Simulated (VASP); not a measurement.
# InAu4 (a cell with a defect) in VASP: a series of runs

One crystal, InAu4 (a cell with a defect), is run at these levels: PBE; tasks: single point.

Program: VASP 6.6.1. These are calculated values, not measurements. Logs are shortened: lines on timing, memory, paths and dates and some standing lists are left out, and cuts for length are marked.

### Step 1. The structure

The cell holds a defect, 15 atoms: a = 5.880 Å, b = 9.519 Å, c = 5.182 Å, α = 90.00°, β = 90.00°, γ = 90.00°.

### Step 2. Single point, PBE

Input file INCAR:

```
ALGO = Fast
EDIFF = 1E-6
ENCUT = 520
GGA = PE
ISIF = 2
ISMEAR = -1
LASPH = T
LCHARG = T
LELF = T
LREAL = Auto
LVHAR = T
LWAVE = F
NBANDS = 98
NELM = 100
PREC = Accurate
SIGMA = 0.1
```

Input file KPOINTS:

```
k-points
0
Gamma
  3 2 3
```

Input file POSCAR:

```
InAu4
1.0
    5.8804170000      0.0000000000      0.0000000000
    0.0000000000      9.5185740000      0.0000000000
    0.0000000000      0.0000000000      5.1824680000
Au In
12 3
Direct
   -0.0002782116      0.2579252943      0.6557041934
    0.4995803869      0.0000153384      0.3436273991
    0.2524535250     -0.0002238781      0.8416777489
    0.7464144124      0.0000631397      0.8425395005
    0.7551573298      0.2579558661      0.1664843854
    0.2437980164      0.2573493677      0.1659286656
   -0.0003001488      0.7417955673      0.6564121573
    0.4990987884      0.4998403122      0.3290214238
    0.2414354288      0.4999234129      0.8346718205
    0.7578840072      0.4998206664      0.8340587921
    0.7558089843      0.7418259290      0.1669663952
    0.2447343445      0.7423133969      0.1666445408
   -0.0007916105     -0.0002332282      0.3401946717
    0.4994591370      0.2546964493      0.6651871271
    0.4999038334      0.7451909288      0.6656384564
```

Potentials or basis: VASP PAW PBE potentials, release 64 (Au, In_d).

The run is started by

```console
$ cat potpaw_PBE.64/Au/POTCAR potpaw_PBE.64/In_d/POTCAR > POTCAR
$ mpirun -np 1 vasp_std > vasp.out
```

OUTCAR:

```text
EDIFF = 1E-6
   ENCUT = 520
   GGA = PE
   ISIF = 2
   ISMEAR = -1
   LASPH = T
   LREAL = Auto
   NELM = 100
   PREC = Accurate

 ion  position               nearest neighbor table
   1  1.000  0.258  0.656-  10 2.86   9 2.86   5 2.91   6 2.92  14 2.94  14 2.94  13 2.95   6 3.01
                             5 3.01   3 3.03   4 3.03
   2  0.500  0.000  0.344-  13 2.94  14 2.94  13 2.94  15 2.94   3 2.96   4 2.97   4 2.97   3 2.98
                            12 3.02   6 3.02   5 3.02  11 3.02
   3  0.252  1.000  0.842-   4 2.90   2 2.96  15 2.97  14 2.97   6 2.97  12 2.97   4 2.98   2 2.98
                            13 2.98  13 3.00   7 3.03   1 3.03
   4  0.746  0.000  0.843-   3 2.90   2 2.97  15 2.97  14 2.97   5 2.97   2 2.97   3 2.98  13 2.98
                            11 2.98  13 3.00   1 3.03   7 3.03
   5  0.755  0.258  0.166-   6 2.87  10 2.88   8 2.88   1 2.91   4 2.97  13 2.98  14 2.99  14 3.00
                             6 3.01   1 3.01   2 3.02
   6  0.244  0.257  0.166-   5 2.87   9 2.88   8 2.88   1 2.92   3 2.97  13 2.98  14 2.99  14 3.00
                             5 3.01   1 3.01   2 3.02
   7  1.000  0.742  0.656-  10 2.86   9 2.86  11 2.91  12 2.92  15 2.94  15 2.94  13 2.95  11 3.01
                            12 3.01   3 3.03   4 3.03
   8  0.499  0.500  0.329-  12 2.88   5 2.88  11 2.88   6 2.88  14 2.91  15 2.92   9 2.98  10 2.98
                             9 3.03  10 3.03
   9  0.241  0.500  0.835-  10 2.84   7 2.86   1 2.86   6 2.88  12 2.88  14 2.92  15 2.92   8 2.98
                             8 3.03  10 3.04
  10  0.758  0.500  0.834-   9 2.84   7 2.86   1 2.86   5 2.88  11 2.88  15 2.92  14 2.92   8 2.98
                             8 3.03   9 3.04
  11  0.756  0.742  0.167-  12 2.88  10 2.88   8 2.88   7 2.91   4 2.98  13 2.98  15 2.99  15 3.00
                            12 3.01   7 3.01   2 3.02
  12  0.245  0.742  0.167-  11 2.88   8 2.88   9 2.88   7 2.92   3 2.97  13 2.98  15 2.99  15 3.00
                            11 3.01   7 3.01   2 3.02
  13  0.999  1.000  0.340-   2 2.94   2 2.94   1 2.95   7 2.95   4 2.98  11 2.98   3 2.98   6 2.98
                            12 2.98   5 2.98   3 3.00   4 3.00
  14  0.499  0.255  0.665-   8 2.91  10 2.92   9 2.92   1 2.94   2 2.94   1 2.94   4 2.97   3 2.97
                             5 2.99   6 2.99   6 3.00   5 3.00
  15  0.500  0.745  0.666-   8 2.92  10 2.92   9 2.92   7 2.94   7 2.94   2 2.94   3 2.97   4 2.97
                            12 2.99  11 2.99  12 3.00  11 3.00

  LATTYP: Found a simple orthorhombic cell.
 ALAT       =     5.1824680000
 B/A-ratio  =     1.1346750236
 C/A-ratio  =     1.8366874624

  Lattice vectors:

 A1 = (   0.0000000000,   0.0000000000,   5.1824680000)
 A2 = (   5.8804170000,   0.0000000000,   0.0000000000)
 A3 = (   0.0000000000,   9.5185740000,   0.0000000000)

Analysis of symmetry for initial positions (statically):
=====================================================================
 Subroutine PRICEL returns:
 Original cell was already a primitive cell.

 Routine SETGRP: Setting up the symmetry group for a
 simple orthorhombic supercell.

 Subroutine GETGRP returns: Found  1 space group operations
 (whereof  1 operations were pure point group operations)
 out of a pool of  8 trial point group operations.

The static configuration has the point symmetry C_1 .

Analysis of symmetry for dynamics (positions and initial velocities):
=====================================================================
 Subroutine PRICEL returns:
 Original cell was already a primitive cell.

 Routine SETGRP: Setting up the symmetry group for a
 simple orthorhombic supercell.

 Subroutine GETGRP returns: Found  1 space group operations
 (whereof  1 operations were pure point group operations)
 out of a pool of  8 trial point group operations.

The dynamic configuration has the point symmetry C_1 .

 Subroutine INISYM returns: Found  1 space group operations
 (whereof  1 operations are pure point group operations),
 and found     1 'primitive' translations

----------------------------------------------------------------------------------------

                                     Primitive cell

  volume of cell :     290.0792

  direct lattice vectors                    reciprocal lattice vectors
     5.880417000  0.000000000  0.000000000     0.170055967  0.000000000  0.000000000
     0.000000000  9.518574000  0.000000000     0.000000000  0.105057753  0.000000000
     0.000000000  0.000000000  5.182468000     0.000000000  0.000000000  0.192958258

[... 61 lines left out ...]

 Found     10 irreducible k-points:

 Following reciprocal coordinates:
            Coordinates               Weight
  0.000000  0.000000  0.000000      1.000000
  0.333333  0.000000  0.000000      2.000000
  0.000000  0.500000  0.000000      1.000000
  0.333333  0.500000  0.000000      2.000000
  0.000000  0.000000  0.333333      2.000000
  0.333333  0.000000  0.333333      2.000000
 -0.333333  0.000000  0.333333      2.000000
  0.000000  0.500000  0.333333      2.000000
  0.333333  0.500000  0.333333      2.000000
 -0.333333  0.500000  0.333333      2.000000
   k-points           NKPTS =     10   k-points in BZ     NKDIM =     10   number of bands    NBANDS=     98
   number of dos      NEDOS =    301   number of ions     NIONS =     15
   total plane-waves  NPLWV = 138240
   dimension x,y,z NGX =    48 NGY =   72 NGZ =   40
   dimension x,y,z NGXF=    96 NGYF=  144 NGZF=   80
   ions per type =              12   3
   NGX,Y,Z   is equivalent  to a cutoff of  13.57, 12.58, 12.83 a.u.
   NGXF,Y,Z  is equivalent  to a cutoff of  27.14, 25.15, 25.66 a.u.
 SYSTEM =  unknown system
   PREC   = accura    normal or accurate (medium, high low for compatibility)
   ISTART =      0    job   : 0-new  1-cont  2-samecut
   ICHARG =      2    charge: 1-file 2-atom 10-const
   ISPIN  =      1    spin polarized calculation?
   LNONCOLLINEAR =      F non collinear calculations
   LSORBIT =      F    spin-orbit coupling
   LASPH  =      T    aspherical Exc in radial PAW
   ENCUT  =  520.0 eV  38.22 Ry    6.18 a.u.  10.93 17.70  9.64*2*pi/ulx,y,z
   NELM   =    100;   NELMIN=  2; NELMDL= -5     # of ELM steps
   EDIFF  = 0.1E-05   stopping-criterion for ELM
   LREAL  =      T    real-space projection
   EDIFFG = 0.1E-04   stopping-criterion for IOM
   NSW    =      0    number of steps for IOM
   IBRION =     -1    ionic relax: 0-MD 1-quasi-New 2-CG
   NFREE  =      0    steps in history (QN), initial steepest desc. (CG)
   ISIF   =      2    stress and relaxation
   ISYM   =      2    0-nonsym 1-usesym 2-fastsym
   POTIM  = 0.5000    time-step for ionic-motion
   TEBEG  =    0.0;   TEEND  =   0.0 temperature during run
   PSTRESS=    0.0 pullay stress
   NELECT =     171.0000    total number of electrons
   NUPDOWN=      -1.0000    fix difference up-down
   EMIN   =  10.00;   EMAX   =-10.00  energy-range for DOS
   EFERMI =   0.00;   METHOD = LEGACY
   ISMEAR =    -1;   SIGMA  =   0.10  broadening in eV -4-tet -1-fermi 0-gaus
   EFERMI_NEDOS =   21; number of points for ismear=-14 and -15
   IALGO  =     68    algorithm
   IMIX   =      4    mixing-type and parameters
     AMIX     =   0.40;   BMIX     =  1.00
     AMIX_MAG =   1.60;   BMIX_MAG =  1.00
  volume/ion in A,a.u.               =      19.34       130.50
  Fermi-wavevector in a.u.,A,eV,Ry     =   1.372676  2.593981 25.636627  1.884239
  Thomas-Fermi vector in A             =   2.498261
   LORBIT       =      0    0 simple, 1 ext, 2 COOP (PROOUT), +10 PAW based schemes
   GGA     = PE    functional components
   LHFCALC =     F    Hartree Fock is set to
   AEXX    =    0.0000 exact exchange contribution
   IVDW    =     0    specifies the selected vdW correction
   LEPSILON=     F    determine dielectric tensor
   LRPA    =     F    only Hartree local field effects (RPA)
 non-spin polarized calculation
 RMM-DIIS sequential band-by-band and
  energy-cutoff  :      520.00
  volume of cell :      290.08
 maximum number of plane-waves:      7829
 NGX is ok and might be reduce to    48
   NGX = 21   NGY = 35   NGZ = 19

 number of electron     171.0000019 magnetization

 Free energy of the ion-electron system (eV)
  ---------------------------------------------------
  ext. energy  EPLUGINS =         0.00000000
  ---------------------------------------------------
  free energy    TOTEN  =       -47.21218058 eV

  energy without entropy =      -47.01939969  energy(sigma->0) =      -47.11579014

 E-fermi :   8.4847     XC(G=0): -11.8618

 val. band max:        8.4418440608   @ k =   0.0000   0.0000   0.0000
 cond. band min:       8.5376421379   @ k =   0.3333   0.5000   0.0000
 fundamental gap:      0.0957980771
 Fermi energy:         8.4846729311

 k-point     1 :       0.0000    0.0000    0.0000
  band No.  band energies     occupation
      1      -6.2576      2.00000
      2      -6.2342      2.00000
      3      -6.2249      2.00000
      4      -6.2248      2.00000
      5      -6.2160      2.00000
      6      -6.2121      2.00000
[... 989 lines left out ...]
     96      13.3170      0.00000
     97      13.8619      0.00000
 [bands above 97 left out]

------------------------ aborting loop because EDIFF is reached ----------------------------------------

  FORCE on cell =-STRESS in cart. coord.  units (eV):
  Direction    XX          YY          ZZ          XY          YZ          ZX
  --------------------------------------------------------------------------------------
  -------------------------------------------------------------------------------------
  Total        2.7424798      1.9739521      0.0362978      0.0011461     -0.0004595      0.0026964
  in kB       15.1473750     10.9026119      0.2004817      0.0063302     -0.0025381      0.0148930
  external PRESSURE =       8.7501562 kB  Pullay stress =       0.0000000 kB

 VOLUME and BASIS-vectors are now :
 -----------------------------------------------------------------------------
  energy-cutoff  :      520.00
  volume of cell :      290.08
      direct lattice vectors                 reciprocal lattice vectors
     5.880417000  0.000000000  0.000000000     0.170055967  0.000000000  0.000000000
     0.000000000  9.518574000  0.000000000     0.000000000  0.105057753  0.000000000
     0.000000000  0.000000000  5.182468000     0.000000000  0.000000000  0.192958258

 POSITION                                       TOTAL-FORCE (eV/Angst)
 -----------------------------------------------------------------------------------
      5.87878      2.45508      3.39817        -0.002676     -0.003326      0.005130
      2.93774      0.00015      1.78084        -0.001379     -0.002226      0.008292
      1.48453      9.51644      4.36197         0.012872     -0.000646     -0.003980
      4.38923      0.00060      4.36643        -0.013514     -0.003953     -0.006511
      4.44064      2.45537      0.86280         0.002647     -0.000263     -0.000721
      1.43363      2.44960      0.85992        -0.000837      0.009275      0.004570
      5.87865      7.06084      3.40184         0.002537      0.006563      0.001465
      2.93491      4.75777      1.70514         0.001502     -0.000288     -0.011397
      1.41974      4.75856      4.32566        -0.013729     -0.001126      0.010534
      4.45667      4.75758      4.32248         0.010601      0.001045      0.011590
      4.44447      7.06113      0.86530         0.003008     -0.005465     -0.004635
      1.43914      7.06576      0.86363        -0.011426     -0.005849      0.000854
      5.87576      9.51635      1.76305         0.007822      0.004949      0.005731
      2.93703      2.42435      3.44731         0.004475     -0.029058     -0.008504
      2.93964      7.09315      3.44965        -0.001902      0.030366     -0.012418
 -----------------------------------------------------------------------------------
    total drift:                                0.000215      0.009104     -0.042597

  FREE ENERGIE OF THE ION-ELECTRON SYSTEM (eV)
  ---------------------------------------------------
  free  energy   TOTEN  =       -47.2121805843 eV

  energy  without entropy=      -47.0193996917  energy(sigma->0) =      -47.11579014
```

Wall time 5.3 min (1 thread of Intel Xeon 6975P-C (Granite Rapids), shared host); peak memory 0.45 GiB.

Results:

- Free energy: -47.2122 eV
- Pressure: 0.9 GPa
- Largest force: 0.033 eV/Å
- Band gap on the k mesh: none (metal or under the smearing width)

Forces in eV/Å, atoms in the order of the input:
```
Au  -0.003 -0.003  0.005
Au  -0.001 -0.002  0.008
Au   0.013 -0.001 -0.004
Au  -0.014 -0.004 -0.007
Au   0.003  0.000 -0.001
Au  -0.001  0.009  0.005
Au   0.003  0.007  0.001
Au   0.002  0.000 -0.011
Au  -0.014 -0.001  0.011
Au   0.011  0.001  0.012
Au   0.003 -0.005 -0.005
Au  -0.011 -0.006  0.001
In   0.008  0.005  0.006
In   0.004 -0.029 -0.009
In  -0.002  0.030 -0.012
```

Levels at points of the mesh, in eV from the Fermi level:
| k point | band 84 | band 85 | band 86 | band 87 | band 88 | band 89 |
| --- | --- | --- | --- | --- | --- | --- |
| (0.00, 0.00, 0.00) | -0.55 | -0.26 | -0.16 | -0.04 | 0.30 | 0.35 |
| (0.00, 0.50, 0.00) | -0.70 | -0.41 | -0.40 | 0.31 | 1.63 | 1.75 |

Caveat: the k mesh is coarse (spacing up to 0.40 Å⁻¹), so the values aren't converged. The run has no spin-orbit coupling, so splittings on Au are missing.

### Step 3. Single point, PBE

Input file INCAR:

```
SYSTEM = InAu4
  PREC = Accurate
  ENCUT = 520
  EDIFF = 1E-7
  ISMEAR = -1
  SIGMA = 0.1
  LREAL = Auto
  LASPH = .True.
  NELM = 100
  ALGO = Fast
  ISIF = 2
  LWAVE = .False.
  LCHARG = .False.
  GGA = PE
  NBANDS = 98
```

Input file KPOINTS:

```
Automatic mesh
0
Gamma
  3 2 3
  0 0 0
```

Input file POSCAR:

```
InAu4
1.0
    5.8804170000      0.0000000000      0.0000000000
    0.0000000000      9.5185740000      0.0000000000
    0.0000000000      0.0000000000      5.1824680000
Au In
12 3
Direct
   -0.0831495453      0.2120913280      0.6438115971
    0.4578909965      0.0627849298      0.4317772922
    0.1638298781     -0.0252273082      0.8288686008
    0.6551736042     -0.0019817044      0.9082747834
    0.6659174001      0.2662909381      0.1314277290
    0.1573788049      0.2551713103      0.1554051081
    0.0634249238      0.6605352861      0.5048241494
    0.6249492170      0.5396080337      0.3047314523
    0.2383541847      0.5339635958      0.9971123797
    0.8027764017      0.4760564975      0.7924560267
    0.8907975404      0.7426964375      0.0157656545
    0.3806463045      0.8029757399      0.1971828866
   -0.0463836153     -0.0260421361      0.3425167314
    0.3860656481      0.3296383471      0.6476286974
    0.5136952022      0.7328196429      0.6875577428
```

Potentials or basis: VASP PAW PBE potentials, release 64 (Au, In_d).

The run is started by

```console
$ cat potpaw_PBE.64/Au/POTCAR potpaw_PBE.64/In_d/POTCAR > POTCAR
$ mpirun -np 1 vasp_std > vasp.out
```

It took 5.9 min on 1 thread of Intel Xeon 6975P-C (Granite Rapids), shared host; peak memory 0.45 GiB.

The run converged. Its results:

- Free energy: -46.9816 eV
- Pressure: 3.0 GPa
- Largest force: 0.063 eV/Å
- Band gap on the k mesh: none (metal or under the smearing width)

Forces on the atoms (eV/Å):
```
Au   0.001  0.007 -0.014
Au   0.017  0.026  0.004
Au  -0.003 -0.005  0.006
Au  -0.001 -0.034  0.014
Au   0.012  0.021  0.028
Au   0.010 -0.017  0.005
Au   0.005 -0.047  0.004
Au   0.016  0.026 -0.018
Au  -0.040  0.033  0.035
Au  -0.010  0.043 -0.004
Au   0.022 -0.017 -0.022
Au  -0.011 -0.024 -0.009
In   0.003 -0.021 -0.017
In  -0.019  0.018 -0.040
In  -0.002 -0.010  0.028
```

Stress tensor (GPa, compression positive):
```
 1.59 -0.55  0.36
-0.55  3.52  0.49
 0.36  0.49  3.80
```

Levels at points of the mesh, in eV from the Fermi level:
| k point | band 82 | band 83 | band 84 | band 85 | band 86 | band 87 | band 88 | band 89 | band 90 | band 91 |
| --- | --- | --- | --- | --- | --- | --- | --- | --- | --- | --- |
| (0.00, 0.00, 0.00) | -1.12 | -0.65 | -0.63 | -0.24 | -0.12 | 0.08 | 0.41 | 0.65 | 1.24 | 1.58 |
| (0.00, 0.50, 0.00) | -1.48 | -0.87 | -0.74 | -0.54 | -0.32 | 0.11 | 0.81 | 1.54 | 1.98 | 2.81 |

Caveat: the k mesh is coarse (spacing up to 0.40 Å⁻¹), so the values aren't converged. The run has no spin-orbit coupling, so splittings on Au are missing.
